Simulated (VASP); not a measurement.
# SiAg (P4/nmm) in VASP: single point with PBE+D3(BJ)

Aim: the single point of SiAg with PBE+D3(BJ).

Everything below comes from runs of VASP 6.6.1. Logs are shortened: lines on timing, memory, paths and dates and some standing lists are left out, and cuts for length are marked.

**1. The cell of the first run**

It takes space group P4/nmm (No. 129, tetragonal). Conventional cell: a = 4.028 Å, b = 4.028 Å, c = 3.962 Å, α = 90.00°, β = 90.00°, γ = 90.00°. Within 3.7 Å of Si (site symmetry 4mm) lie 8 Ag at 2.82 to 2.83 Å and 4 Si at 2.85 Å. Within 3.7 Å of Ag (site symmetry -4m2) lie 8 Si at 2.82 to 2.83 Å and 4 Ag at 2.85 Å.

**2. Single point, PBE+D3(BJ)**

Contents of INCAR:

```
ALGO = Normal ; EDIFF = 1E-7
ENCUT = 520 ; GGA = PE
ISIF = 2 ; ISMEAR = 0
IVDW = 12 ; LASPH = T
LCHARG = F ; LREAL = F
LWAVE = F ; NBANDS = 23
NELM = 100 ; PREC = Accurate
SIGMA = 0.1
```

Contents of KPOINTS:

```
k-points
0
Gamma
  4 4 4
```

Contents of POSCAR:

```
SiAg
1.0
    4.0282102004      0.0000000000      0.0000000000
    0.0000000000      4.0282102004      0.0000000000
    0.0000000000      0.0000000000      3.9624063933
Si Ag
2 2
Direct
    0.5000000000      0.0000000000      0.4993575195
    0.0000000000      0.5000000000      0.5006424805
    0.5000000000      0.5000000000      0.0000000000
    0.0000000000      0.0000000000      0.0000000000
```

Potentials or basis: VASP PAW PBE potentials, release 64 (Si, Ag).

The run is started by

```console
> cat potpaw_PBE.64/Si/POTCAR potpaw_PBE.64/Ag/POTCAR > POTCAR
> mpirun -np 1 vasp_std > vasp.out
```

OUTCAR:

```text
EDIFF = 1E-7
   ENCUT = 520
   GGA = PE
   ISIF = 2
   ISMEAR = 0
   IVDW = 12
   LASPH = T
   LREAL = F
   NELM = 100
   PREC = Accurate
 IVDW          = 12

 ion  position               nearest neighbor table
   1  0.500  0.000  0.499-   3 2.82   4 2.82   3 2.82   4 2.82   3 2.83   3 2.83   4 2.83   4 2.83
                             2 2.85   2 2.85   2 2.85   2 2.85
   2  0.000  0.500  0.501-   3 2.82   4 2.82   4 2.82   3 2.82   3 2.83   4 2.83   4 2.83   3 2.83
                             1 2.85   1 2.85   1 2.85   1 2.85
   3  0.500  0.500  0.000-   1 2.82   2 2.82   1 2.82   2 2.82   2 2.83   1 2.83   2 2.83   1 2.83
                             4 2.85   4 2.85   4 2.85   4 2.85
   4  0.000  0.000  0.000-   1 2.82   2 2.82   2 2.82   1 2.82   2 2.83   2 2.83   1 2.83   1 2.83
                             3 2.85   3 2.85   3 2.85   3 2.85

  LATTYP: Found a simple tetragonal cell.
 ALAT       =     4.0282102004
 C/A-ratio  =     0.9836642569

  Lattice vectors:

 A1 = (   4.0282102004,   0.0000000000,   0.0000000000)
 A2 = (   0.0000000000,   4.0282102004,   0.0000000000)
 A3 = (   0.0000000000,   0.0000000000,   3.9624063933)

Analysis of symmetry for initial positions (statically):
=====================================================================
 Subroutine PRICEL returns:
 Original cell was already a primitive cell.

 Routine SETGRP: Setting up the symmetry group for a
 simple tetragonal supercell.

 Subroutine GETGRP returns: Found 16 space group operations
 (whereof  8 operations were pure point group operations)
 out of a pool of 16 trial point group operations.

The static configuration has the point symmetry D_2d.
 The point group associated with its full space group is D_4h.

Analysis of symmetry for dynamics (positions and initial velocities):
=====================================================================
 Subroutine PRICEL returns:
 Original cell was already a primitive cell.

 Routine SETGRP: Setting up the symmetry group for a
 simple tetragonal supercell.

 Subroutine GETGRP returns: Found 16 space group operations
 (whereof  8 operations were pure point group operations)
 out of a pool of 16 trial point group operations.

The dynamic configuration has the point symmetry D_2d.
 The point group associated with its full space group is D_4h.

 Subroutine INISYM returns: Found 16 space group operations
 (whereof  8 operations are pure point group operations),
 and found     1 'primitive' translations

----------------------------------------------------------------------------------------

                                     Primitive cell

  volume of cell :      64.2959

  direct lattice vectors                    reciprocal lattice vectors
     4.028210200  0.000000000  0.000000000     0.248249210  0.000000000  0.000000000
     0.000000000  4.028210200  0.000000000     0.000000000  0.248249210  0.000000000
     0.000000000  0.000000000  3.962406393     0.000000000  0.000000000  0.252371892

  length of vectors
     4.028210200  4.028210200  3.962406393     0.248249210  0.248249210  0.252371892

  position of ions in fractional coordinates (direct lattice)
     0.500000000  0.000000000  0.499357520
     0.000000000  0.500000000  0.500642480
     0.500000000  0.500000000  0.000000000
     0.000000000  0.000000000  0.000000000

  ion indices of the primitive-cell ions
   primitive index   ion index
                 1           1
                 2           2
                 3           3
                 4           4

----------------------------------------------------------------------------------------

 KPOINTS: k-points

Automatic generation of k-mesh.
 Grid dimensions read from file:
 generate k-points for:    4    4    4

 Generating k-lattice:

  Cartesian coordinates                     Fractional coordinates (reciprocal lattice)
     0.062062303  0.000000000  0.000000000     0.250000000  0.000000000  0.000000000
     0.000000000  0.062062303  0.000000000     0.000000000  0.250000000  0.000000000
     0.000000000  0.000000000  0.063092973     0.000000000  0.000000000  0.250000000

  Length of vectors
     0.062062303  0.062062303  0.063092973

  Shift w.r.t. Gamma in fractional coordinates (k-lattice)
     0.000000000  0.000000000  0.000000000

 Subroutine IBZKPT returns following result:
 ===========================================

 Found     18 irreducible k-points:

 Following reciprocal coordinates:
            Coordinates               Weight
  0.000000  0.000000  0.000000      1.000000
  0.250000  0.000000  0.000000      4.000000
  0.500000  0.000000  0.000000      2.000000
  0.250000  0.250000  0.000000      4.000000
  0.500000  0.250000  0.000000      4.000000
  0.500000  0.500000  0.000000      1.000000
[... 10 lines left out ...]
  0.500000  0.250000  0.500000      4.000000
  0.500000  0.500000  0.500000      1.000000
   k-points           NKPTS =     18   k-points in BZ     NKDIM =     18   number of bands    NBANDS=     23
   number of dos      NEDOS =    301   number of ions     NIONS =      4
   total plane-waves  NPLWV =  27000
   dimension x,y,z NGX =    30 NGY =   30 NGZ =   30
   dimension x,y,z NGXF=    60 NGYF=   60 NGZF=   60
   ions per type =               2   2
   NGX,Y,Z   is equivalent  to a cutoff of  12.38, 12.38, 12.59 a.u.
   NGXF,Y,Z  is equivalent  to a cutoff of  24.76, 24.76, 25.17 a.u.
 SYSTEM =  unknown system
   PREC   = accura    normal or accurate (medium, high low for compatibility)
   ISTART =      0    job   : 0-new  1-cont  2-samecut
   ICHARG =      2    charge: 1-file 2-atom 10-const
   ISPIN  =      1    spin polarized calculation?
   LNONCOLLINEAR =      F non collinear calculations
   LSORBIT =      F    spin-orbit coupling
   LASPH  =      T    aspherical Exc in radial PAW
   ENCUT  =  520.0 eV  38.22 Ry    6.18 a.u.   7.49  7.49  7.37*2*pi/ulx,y,z
   NELM   =    100;   NELMIN=  2; NELMDL= -5     # of ELM steps
   EDIFF  = 0.1E-06   stopping-criterion for ELM
   LREAL  =      F    real-space projection
   EDIFFG = 0.1E-05   stopping-criterion for IOM
   NSW    =      0    number of steps for IOM
   IBRION =     -1    ionic relax: 0-MD 1-quasi-New 2-CG
   NFREE  =      0    steps in history (QN), initial steepest desc. (CG)
   ISIF   =      2    stress and relaxation
   ISYM   =      2    0-nonsym 1-usesym 2-fastsym
   POTIM  = 0.5000    time-step for ionic-motion
   TEBEG  =    0.0;   TEEND  =   0.0 temperature during run
   PSTRESS=    0.0 pullay stress
   NELECT =      30.0000    total number of electrons
   NUPDOWN=      -1.0000    fix difference up-down
   EMIN   =  10.00;   EMAX   =-10.00  energy-range for DOS
   EFERMI =   0.00;   METHOD = LEGACY
   ISMEAR =     0;   SIGMA  =   0.10  broadening in eV -4-tet -1-fermi 0-gaus
   EFERMI_NEDOS =   21; number of points for ismear=-14 and -15
   IALGO  =     38    algorithm
   IMIX   =      4    mixing-type and parameters
     AMIX     =   0.40;   BMIX     =  1.00
     AMIX_MAG =   1.60;   BMIX_MAG =  1.00
  volume/ion in A,a.u.               =      16.07       108.47
  Fermi-wavevector in a.u.,A,eV,Ry     =   1.269758  2.399494 21.936461  1.612284
  Thomas-Fermi vector in A             =   2.402782
   LORBIT       =      0    0 simple, 1 ext, 2 COOP (PROOUT), +10 PAW based schemes
   GGA     = PE    functional components
   LHFCALC =     F    Hartree Fock is set to
   AEXX    =    0.0000 exact exchange contribution
   IVDW    =    12    specifies the selected vdW correction
   LEPSILON=     F    determine dielectric tensor
   LRPA    =     F    only Hartree local field effects (RPA)
 non-spin polarized calculation
 Gauss-broadening in eV      SIGMA  =   0.10
  energy-cutoff  :      520.00
  volume of cell :       64.30
 maximum number of plane-waves:      1747
 NGX is ok and might be reduce to    30
   NGX = 15   NGY = 15   NGZ = 15

 number of electron      29.9999987 magnetization

 Free energy of the ion-electron system (eV)
  ---------------------------------------------------
  ext. energy  EPLUGINS =         0.00000000
  ---------------------------------------------------
  free energy    TOTEN  =       -14.74142023 eV

  energy without entropy =      -14.74001673  energy(sigma->0) =      -14.74071848

 E-fermi :   9.3843     XC(G=0): -11.6747

 val. band max:        9.2307569921   @ k =   0.2500   0.2500   0.2500
 cond. band min:       9.4886875103   @ k =   0.0000   0.0000   0.5000
 fundamental gap:      0.2579305181
 Fermi energy:         9.3843328756

 k-point     1 :       0.0000    0.0000    0.0000
  band No.  band energies     occupation
      1      -2.4902      2.00000
      2       1.7013      2.00000
      3       2.7657      2.00000
      4       2.8796      2.00000
      5       3.5095      2.00000
      6       3.5095      2.00000
[... 15 lines left out ...]
     22      17.2063      0.00000
     23      17.2063      0.00000

 k-point     2 :       0.2500    0.0000    0.0000
  band No.  band energies     occupation
      1      -1.9223      2.00000
      2       1.4847      2.00000
      3       3.0341      2.00000
      4       3.1674      2.00000
      5       3.4095      2.00000
      6       3.4613      2.00000
[... 15 lines left out ...]
     22      17.0204      0.00000
     23      18.2766      0.00000

 k-point     3 :       0.5000    0.0000    0.0000
  band No.  band energies     occupation
      1      -0.3252      2.00000
      2      -0.3252      2.00000
      3       3.4872      2.00000
      4       3.4872      2.00000
      5       3.5481      2.00000
      6       3.5481      2.00000
[... 15 lines left out ...]
     22      17.9568      0.00000
     23      18.8616      0.00000
[... 339 lines left out ...]
 k-point    17 :       0.5000    0.2500    0.5000
  band No.  band energies     occupation
      1       0.4475      2.00000
      2       0.4475      2.00000
      3       3.2292      2.00000
      4       3.2292      2.00000
      5       3.7681      2.00000
      6       3.7681      2.00000
[... 15 lines left out ...]
     22      19.3796      0.00000
     23      19.8282      0.00000

 k-point    18 :       0.5000    0.5000    0.5000
  band No.  band energies     occupation
      1       0.5526      2.00000
      2       0.5526      2.00000
      3       3.0954      2.00000
      4       3.0954      2.00000
      5       4.3321      2.00000
      6       4.3321      2.00000
[... 15 lines left out ...]
     22      20.1637      0.00000
     23      20.7677      0.00000

------------------------ aborting loop because EDIFF is reached ----------------------------------------

 Edisp (eV)   -1.98510

 E8    (eV) :    -0.8428

  FORCE on cell =-STRESS in cart. coord.  units (eV):
  Direction    XX          YY          ZZ          XY          YZ          ZX
  --------------------------------------------------------------------------------------
  -------------------------------------------------------------------------------------
  Total       0.03314     0.03314    -0.06629     0.00000     0.00000     0.00000
  in kB       0.82572     0.82572    -1.65186     0.00000     0.00000     0.00000
  external pressure =       -0.00 kB  Pullay stress =        0.00 kB

 VOLUME and BASIS-vectors are now :
 -----------------------------------------------------------------------------
  energy-cutoff  :      520.00
  volume of cell :       64.30
      direct lattice vectors                 reciprocal lattice vectors
     4.028210200  0.000000000  0.000000000     0.248249210  0.000000000  0.000000000
     0.000000000  4.028210200  0.000000000     0.000000000  0.248249210  0.000000000
     0.000000000  0.000000000  3.962406393     0.000000000  0.000000000  0.252371892

 POSITION                                       TOTAL-FORCE (eV/Angst)
 -----------------------------------------------------------------------------------
      2.01411      0.00000      1.97866         0.000000      0.000000      0.010391
      0.00000      2.01411      1.98375         0.000000     -0.000000     -0.010391
      2.01411      2.01411      0.00000        -0.000000     -0.000000     -0.000000
      0.00000      0.00000      0.00000         0.000000      0.000000     -0.000000
 -----------------------------------------------------------------------------------
    total drift:                                0.000000      0.000000     -0.000000

  FREE ENERGIE OF THE ION-ELECTRON SYSTEM (eV)
  ---------------------------------------------------
  free  energy   TOTEN  =       -16.7265158802 eV

  energy  without entropy=      -16.7251123827  energy(sigma->0) =      -16.72581413
```

Run time: 31 s. Hardware: 1 thread of AMD EPYC 7R43 (Zen 3), shared host; peak memory 0.15 GiB.

What came out:

```
Free energy                : -16.7265 eV
Pressure                   : 0.0 GPa
Largest force              : 0.010 eV/Å
Band gap on the k mesh     : zero (bands 15 and 16 overlap by 5.96 eV)
Dispersion energy per atom : -0.496 eV
```

Forces in eV/Å, atoms in the order of the input:
```
Si   0.000  0.000  0.010
Si   0.000  0.000 -0.010
Ag   0.000  0.000  0.000
Ag   0.000  0.000  0.000
```

Stress tensor (GPa, compression positive):
```
 0.08  0.00  0.00
 0.00  0.08  0.00
 0.00  0.00 -0.17
```

Caveat: the k points lie up to 0.40 Å⁻¹ apart, too coarse for converged energies and pressures of a metal.

The gap in the log of VASP goes by the Fermi energy; the results here count the filled bands.